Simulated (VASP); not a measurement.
# Sc8Cl7 (a cell with a defect) in VASP: notebook

One crystal, Sc8Cl7 (a cell with a defect), is run at these levels: PBE; tasks: single point.

All numbers are computed with VASP 6.6.1; they aren't measurements. Logs are shortened: lines on timing, memory, paths and dates and some standing lists are left out, and cuts for length are marked.

## Step 1: The structure

The cell holds a defect, 15 atoms: a = 7.040 Å, b = 7.040 Å, c = 9.250 Å, α = 79.03°, β = 100.97°, γ = 120.00°.

## Step 2: Single point, PBE

INCAR reads:

```
ALGO = Fast
EDIFF = 1E-7
ENCUT = 520
GGA = PE
ISIF = 2
ISMEAR = 1
LASPH = True
LCHARG = False
LREAL = Auto
LWAVE = False
NBANDS = 82
NELM = 100
PREC = Accurate
SIGMA = 0.15
```

KPOINTS reads:

```
k-points
0
Gamma
  2 2 2
```

POSCAR reads:

```
Sc8Cl7
1.0
    7.0402742300     -0.0000005800     -0.0000001300
   -3.5201366200      6.0970566200     -0.0000000500
   -1.7600683100      1.0161763700      9.0241650100
Cl Sc
7 8
Direct
   -0.1175382290      0.2454733695     -0.1214760592
    0.3205446407      0.2066875886      0.8183276839
    0.1716101895      0.7482251628      0.1843911384
    0.3412195605      0.7555938554      0.8172141216
    0.6761022231      0.2845113804      0.1795095835
    0.6547423585      0.7444276742      0.1819779581
    0.8326370227      0.7446636187      0.8157395324
    0.1291160885      0.4272950959      0.6714589141
    0.3731435258      0.0634344447      0.3481755983
    0.1145471789      0.9133830852      0.6178688061
    0.3919815812      0.5970749260      0.3848904665
    0.6401127186      0.4240582594      0.6635129231
    0.8584818151      0.0640566637      0.3383432275
    0.6147203944      0.9040051703      0.6273287466
    0.8856800043      0.5902396555      0.3761836293
```

Potentials or basis: VASP PAW PBE potentials, release 64 (Cl, Sc_sv).

On the command line:

```console
$ cat potpaw_PBE.64/Cl/POTCAR potpaw_PBE.64/Sc_sv/POTCAR > POTCAR
$ mpirun -np 1 vasp_std > vasp.out
```

OUTCAR:

```text
EDIFF = 1E-7
   ENCUT = 520
   GGA = PE
   ISIF = 2
   ISMEAR = 1
   LASPH = True
   LREAL = Auto
   NELM = 100
   PREC = Accurate

 ion  position               nearest neighbor table
   1  0.882  0.245  0.879-   8 2.54  12 2.89
   2  0.321  0.207  0.818-  12 2.53   8 2.58  10 2.69
   3  0.172  0.748  0.184-   9 2.56  11 2.60  15 2.61
   4  0.341  0.756  0.817-   8 2.52  14 2.54  10 2.66
   5  0.676  0.285  0.180-   9 2.54  13 2.57  15 2.72
   6  0.655  0.744  0.182-  13 2.54  11 2.59  15 2.64
   7  0.833  0.745  0.816-  12 2.52  14 2.57  10 2.63
   8  0.129  0.427  0.671-   4 2.52   1 2.54   2 2.58  11 3.21  15 3.27  10 3.41  14 3.41  12 3.42

   9  0.373  0.063  0.348-   5 2.54   3 2.56  10 3.08  14 3.16  11 3.30  15 3.39
  10  0.115  0.913  0.618-   7 2.63   4 2.66   2 2.69   9 3.08  15 3.11  13 3.19   8 3.41  12 3.42

  11  0.392  0.597  0.385-   6 2.59   3 2.60  14 3.05   8 3.21  12 3.22   9 3.30  13 3.31
  12  0.640  0.424  0.664-   7 2.52   2 2.53   1 2.89  15 3.16  11 3.22  10 3.42   8 3.42  14 3.42

  13  0.858  0.064  0.338-   6 2.54   5 2.57  14 3.17  10 3.19  11 3.31  15 3.38
  14  0.615  0.904  0.627-   4 2.54   7 2.57  11 3.05   9 3.16  13 3.17   8 3.41  12 3.42
  15  0.886  0.590  0.376-   3 2.61   6 2.64   5 2.72  10 3.11  12 3.16   8 3.27  13 3.38   9 3.39

  LATTYP: Found a base centered monoclinic cell.
 ALAT       =    12.1941126705
 B/A-ratio  =     0.5773502685
 C/A-ratio  =     0.7585783340
 COS(beta)  =    -0.2197092368

  Lattice vectors:

 A1 = (   3.5201366200,  -6.0970566200,   0.0000000500)
 A2 = (   7.0402742300,  -0.0000005800,  -0.0000001300)
 A3 = (  -1.7600683100,   1.0161763700,   9.0241650100)

Analysis of symmetry for initial positions (statically):
=====================================================================
 Subroutine PRICEL returns:
 Original cell was already a primitive cell.

 Routine SETGRP: Setting up the symmetry group for a
 base centered monoclinic supercell.

 Subroutine GETGRP returns: Found  1 space group operations
 (whereof  1 operations were pure point group operations)
 out of a pool of  4 trial point group operations.

The static configuration has the point symmetry C_1 .

Analysis of symmetry for dynamics (positions and initial velocities):
=====================================================================
 Subroutine PRICEL returns:
 Original cell was already a primitive cell.

 Routine SETGRP: Setting up the symmetry group for a
[... 132 lines left out ...]
   IALGO  =     68    algorithm
   IMIX   =      4    mixing-type and parameters
     AMIX     =   0.40;   BMIX     =  1.00
     AMIX_MAG =   1.60;   BMIX_MAG =  1.00
  volume/ion in A,a.u.               =      25.82       174.27
  Fermi-wavevector in a.u.,A,eV,Ry     =   1.157736  2.187803 18.236595  1.340352
  Thomas-Fermi vector in A             =   2.294344
   LORBIT       =      0    0 simple, 1 ext, 2 COOP (PROOUT), +10 PAW based schemes
   GGA     = PE    functional components
   LHFCALC =     F    Hartree Fock is set to
   AEXX    =    0.0000 exact exchange contribution
   IVDW    =     0    specifies the selected vdW correction
   LEPSILON=     F    determine dielectric tensor
   LRPA    =     F    only Hartree local field effects (RPA)
 non-spin polarized calculation
 RMM-DIIS sequential band-by-band and
 Methfessel and Paxton  Order N= 1 SIGMA  =   0.15
  energy-cutoff  :      520.00
  volume of cell :      387.36
 maximum number of plane-waves:     10456
 NGX is ok and might be reduce to    54
   NGX = 27   NGY = 27   NGZ = 35

 number of electron     136.9999997 magnetization

 Free energy of the ion-electron system (eV)
  ---------------------------------------------------
  ext. energy  EPLUGINS =         0.00000000
  ---------------------------------------------------
  free energy    TOTEN  =       -81.37627360 eV

  energy without entropy =      -81.39413378  energy(sigma->0) =      -81.38222699

 E-fermi :   3.3903     XC(G=0):  -8.8340

 val. band max:        3.3373819534   @ k =   0.0000  -0.0000   0.5000
 cond. band min:       3.4051173025   @ k =   0.0000   0.0000   0.0000
 fundamental gap:      0.0677353490
 Fermi energy:         3.3902558205

 k-point     1 :       0.0000    0.0000    0.0000
  band No.  band energies     occupation
      1     -46.7146      2.00000
      2     -46.6509      2.00000
      3     -46.6278      2.00000
      4     -46.6056      2.00000
      5     -46.3998      2.00000
      6     -46.3882      2.00000
[... 653 lines left out ...]
     79       5.0165     -0.00000
     80       5.1005     -0.00000
 [bands above 80 left out]

------------------------ aborting loop because EDIFF is reached ----------------------------------------

  FORCE on cell =-STRESS in cart. coord.  units (eV):
  Direction    XX          YY          ZZ          XY          YZ          ZX
  --------------------------------------------------------------------------------------
  -------------------------------------------------------------------------------------
  Total       -0.0197366     -3.6811088     -0.5137171      0.1969428     -0.8230984     -2.3196452
  in kB       -0.0816329    -15.2255300     -2.1247986      0.8145804     -3.4044386     -9.5943449
  external PRESSURE =      -5.8106539 kB  Pullay stress =       0.0000000 kB

 VOLUME and BASIS-vectors are now :
 -----------------------------------------------------------------------------
  energy-cutoff  :      520.00
  volume of cell :      387.36
      direct lattice vectors                 reciprocal lattice vectors
     7.040274230 -0.000000580 -0.000000130     0.142039929  0.082006776  0.018468925
    -3.520136620  6.097056620 -0.000000050     0.000000013  0.164013574 -0.018468933
    -1.760068310  1.016176370  9.024165010     0.000000002  0.000000002  0.110813577

 POSITION                                       TOTAL-FORCE (eV/Angst)
 -----------------------------------------------------------------------------------
      3.80241      2.38940      7.92794        -0.420398     -0.096514     -0.742933
      0.08884      2.09175      7.38472        -0.029455     -0.006149      0.073987
     -1.75021      4.74935      1.66398         0.039257      0.033452     -0.027663
     -1.69587      5.43733      7.37467        -0.020128     -0.048199      0.078928
      3.44248      1.91710      1.61992         0.080563     -0.016591      0.007782
      1.66878      4.72374      1.64220         0.038348      0.092270     -0.002038
      1.80492      5.36919      7.36137         0.043804     -0.015532      0.103481
     -1.77694      3.28756      6.05936         0.049200      0.006964     -0.144607
      1.79092      0.74057      3.14199         0.051471      0.024577      0.105151
     -3.49628      6.19681      5.57575         0.025800      0.015261      0.054320
     -0.01956      4.03152      3.47331         0.042336      0.012896      0.080545
      1.84600      3.25975      5.98765         0.086436     -0.031654      0.048903
      5.22295      0.73437      3.05327        -0.040104      0.010413      0.259537
      0.04144      6.14925      5.66112         0.019984     -0.000846      0.097439
      3.49560      3.98099      3.39474         0.032887      0.019654      0.007167
 -----------------------------------------------------------------------------------
    total drift:                                0.002467      0.001007      0.000275

  FREE ENERGIE OF THE ION-ELECTRON SYSTEM (eV)
  ---------------------------------------------------
  free  energy   TOTEN  =       -81.3762735958 eV

  energy  without entropy=      -81.3941337823  energy(sigma->0) =      -81.38222699
```

OSZICAR:

```text
N       E                     dE             d eps       ncg     rms          rms(c)
DAV:   1     0.274013143993E+04    0.27401E+04   -0.58652E+04  1360   0.163E+03
DAV:   2     0.348026690529E+03   -0.23921E+04   -0.23623E+04  1728   0.689E+02
DAV:   3    -0.435146062926E+02   -0.39154E+03   -0.37643E+03  2280   0.309E+02
[... 20 lines left out ...]
RMM:  24    -0.813762726551E+02   -0.74318E-06   -0.82499E-06  1167   0.400E-03    0.457E-04
RMM:  25    -0.813762731205E+02   -0.46542E-06   -0.50750E-06  1124   0.299E-03    0.320E-04
RMM:  26    -0.813762733171E+02   -0.19655E-06   -0.25114E-06  1111   0.233E-03    0.270E-04
RMM:  27    -0.813762734984E+02   -0.18128E-06   -0.15814E-06  1079   0.192E-03    0.226E-04
RMM:  28    -0.813762735958E+02   -0.97463E-07   -0.80390E-07  1067   0.150E-03
   1 F= -.81376274E+02 E0= -.81382227E+02  d E =0.178602E-01
```

stdout:

```text
POSCAR found type information on POSCAR ClSc
 POSCAR found :  2 types and      15 ions
 scaLAPACK will be used
 LDA part: xc-table for (Slater+PW92), standard interpolation
 POSCAR, INCAR and KPOINTS ok, starting setup
 FFT: planning ... GRIDC
 FFT: planning ... GRID_SOFT
 FFT: planning ... GRID
 WAVECAR not read
 entering main loop
```

It took 19 min on 1 thread of Intel Xeon Platinum 8488C (Sapphire Rapids), shared host; peak memory 0.53 GiB.

Results:

```yaml
Free_energy: -81.3763 eV
Pressure: -0.6 GPa
Largest_force: 0.859 eV/Å
Band_gap_on_the_k_mesh: none (metal or under the smearing width)
```

Forces in eV/Å, atoms in the order of the input:
```
Cl  -0.420 -0.097 -0.743
Cl  -0.029 -0.006  0.074
Cl   0.039  0.033 -0.028
Cl  -0.020 -0.048  0.079
Cl   0.081 -0.017  0.008
Cl   0.038  0.092 -0.002
Cl   0.044 -0.016  0.103
Sc   0.049  0.007 -0.145
Sc   0.051  0.025  0.105
Sc   0.026  0.015  0.054
Sc   0.042  0.013  0.081
Sc   0.086 -0.032  0.049
Sc  -0.040  0.010  0.260
Sc   0.020 -0.001  0.097
Sc   0.033  0.020  0.007
```

Stress tensor (GPa, compression positive):
```
-0.01  0.08 -0.96
 0.08 -1.52 -0.34
-0.96 -0.34 -0.21
```

Levels at points of the mesh, in eV from the Fermi level:
```csv
k point,band 65,band 66,band 67,band 68,band 69,band 70,band 71,band 72
"(0.00, 0.00, 0.00)",-0.48,-0.37,-0.35,-0.22,-0.17,0.01,0.11,0.69
"(0.50, 0.00, 0.00)",-0.37,-0.27,-0.13,-0.10,0.05,0.14,0.36,0.54
"(0.00, 0.50, 0.00)",-0.43,-0.42,-0.19,-0.12,0.15,0.20,0.53,0.61
"(0.50, 0.50, 0.00)",-0.34,-0.26,-0.14,-0.10,0.07,0.14,0.41,0.55
"(0.00, 0.00, 0.50)",-0.47,-0.38,-0.37,-0.25,-0.19,-0.05,0.03,0.72
"(0.50, 0.00, 0.50)",-0.36,-0.26,-0.13,-0.10,0.07,0.17,0.38,0.51
"(0.00, 0.50, 0.50)",-0.45,-0.42,-0.19,-0.11,0.15,0.20,0.51,0.59
"(0.50, 0.50, 0.50)",-0.34,-0.25,-0.14,-0.10,0.09,0.13,0.40,0.56
```

Caveat: the k mesh is coarse (spacing up to 0.52 Å⁻¹), so the values aren't converged; an odd number of electrons without spin polarisation forces a metal; a magnetic or distorted state may lie lower.

## Step 3: Single point, PBE

INCAR reads:

```
ALGO = Fast
EDIFF = 1E-7
ENCUT = 520
GGA = PE
ISIF = 2
ISMEAR = 1
LASPH = T
LCHARG = F
LREAL = Auto
LWAVE = F
NBANDS = 82
NELM = 60
PREC = Accurate
SIGMA = 0.15
```

KPOINTS is that of step 2.

POSCAR reads:

```
Sc8Cl7
1.0
    7.0402742300     -0.0000005800     -0.0000001300
   -3.5201366200      6.0970566200     -0.0000000500
   -1.7600683100      1.0161763700      9.0241650100
Cl Sc
7 8
Direct
   -0.1923051398      0.1957096529     -0.1794933951
    0.3015331852      0.1977253230      0.8176677888
    0.1956544726      0.8102411037      0.1774713853
    0.3028289399      0.6899217710      0.8206942211
    0.6889350094      0.3024375952      0.1771191133
    0.6955355355      0.8048734849      0.1785636819
    0.8020276434      0.6947038448      0.8199972109
    0.1030440248      0.3937764657      0.6328642070
    0.4030594244      0.0969290748      0.3681409918
    0.1095638601      0.8880406906      0.6454181691
    0.3970012280      0.6245796109      0.3593962521
    0.6099968925      0.3884468917      0.6430189488
    0.8738924224      0.1018410223      0.3608655333
    0.6042132922      0.8950433207      0.6349228008
    0.8939402425      0.6020859330      0.3597057614
```

Potentials or basis: VASP PAW PBE potentials, release 64 (Cl, Sc_sv).

On the command line:

```console
$ cat potpaw_PBE.64/Cl/POTCAR potpaw_PBE.64/Sc_sv/POTCAR > POTCAR
$ mpirun -np 1 vasp_std > vasp.out
```

OUTCAR:

```text
EDIFF = 1E-7
   ENCUT = 520
   GGA = PE
   ISIF = 2
   ISMEAR = 1
   LASPH = T
   LREAL = Auto
   NELM = 60
   PREC = Accurate

 ion  position               nearest neighbor table
   1  0.808  0.196  0.821-  12 2.58   8 2.61  14 2.63
   2  0.302  0.198  0.818-  10 2.58  12 2.59   8 2.63
   3  0.196  0.810  0.177-  11 2.58   9 2.60  15 2.61
   4  0.303  0.690  0.821-  10 2.57   8 2.62  14 2.63
   5  0.689  0.302  0.177-  13 2.58   9 2.60  15 2.60
   6  0.696  0.805  0.179-  11 2.59  13 2.59  15 2.64
[... 892 lines left out ...]
  energy-cutoff  :      520.00
  volume of cell :      387.36
      direct lattice vectors                 reciprocal lattice vectors
     7.040274230 -0.000000580 -0.000000130     0.142039929  0.082006776  0.018468925
    -3.520136620  6.097056620 -0.000000050     0.000000013  0.164013574 -0.018468933
    -1.760068310  1.016176370  9.024165010     0.000000002  0.000000002  0.110813577

 POSITION                                       TOTAL-FORCE (eV/Angst)
 -----------------------------------------------------------------------------------
      3.55332      2.02703      7.40439         0.002803      0.000885      0.014015
     -0.01230      2.03644      7.37877        -0.003410      0.002625      0.019080
     -1.78706      5.12043      1.60153        -0.002590     -0.000529     -0.021368
     -1.74110      5.04046      7.40608         0.002368     -0.002702      0.013779
      3.47393      2.02396      1.59835        -0.000226      0.001914     -0.022115
      1.74921      5.08881      1.61139        -0.000967      0.000554     -0.017517
      1.75779      5.06891      7.39979        -0.004518      0.001919      0.016803
     -1.77457      3.04398      5.71107        -0.007201      0.001796     -0.037838
      1.84849      0.96508      3.32216        -0.018493      0.014068      0.032302
     -3.49065      6.07029      5.82436         0.011575     -0.003251     -0.012465
     -0.03617      4.17331      3.24325        -0.008311     -0.023736      0.001273
      1.79540      3.02180      5.80271         0.009247     -0.010374     -0.020613
      5.15880      0.98763      3.25651         0.014418      0.021705      0.006715
     -0.01436      6.10232      5.72965        -0.008349      0.006401      0.004676
      3.54105      4.03648      3.24604         0.013654     -0.011276      0.023272
 -----------------------------------------------------------------------------------
    total drift:                                0.002033     -0.001606     -0.000927

  FREE ENERGIE OF THE ION-ELECTRON SYSTEM (eV)
  ---------------------------------------------------
  free  energy   TOTEN  =       -81.8627997919 eV

  energy  without entropy=      -81.7753608532  energy(sigma->0) =      -81.83365348
```

Wall time 20 min (1 thread of Intel Xeon Platinum 8488C (Sapphire Rapids), shared host); peak memory 0.55 GiB.

Results:

| Property | Result |
| --- | --- |
| Free energy | -81.8628 eV |
| Pressure | -0.3 GPa |
| Largest force | 0.040 eV/Å |
| Band gap on the k mesh | none (metal or under the smearing width) |

Forces in eV/Å, atoms in the order of the input:
```
Cl   0.003  0.001  0.014
Cl  -0.003  0.003  0.019
Cl  -0.003 -0.001 -0.021
Cl   0.002 -0.003  0.014
Cl   0.000  0.002 -0.022
Cl  -0.001  0.001 -0.018
Cl  -0.005  0.002  0.017
Sc  -0.007  0.002 -0.038
Sc  -0.018  0.014  0.032
Sc   0.012 -0.003 -0.012
Sc  -0.008 -0.024  0.001
Sc   0.009 -0.010 -0.021
Sc   0.014  0.022  0.007
Sc  -0.008  0.006  0.005
Sc   0.014 -0.011  0.023
```

Stress tensor (GPa, compression positive):
```
-0.98  0.09  0.01
 0.09 -0.86 -0.01
 0.01 -0.01  0.80
```

Caveat: the k mesh is coarse (spacing up to 0.52 Å⁻¹), so the values aren't converged; an odd number of electrons without spin polarisation forces a metal; a magnetic or distorted state may lie lower.
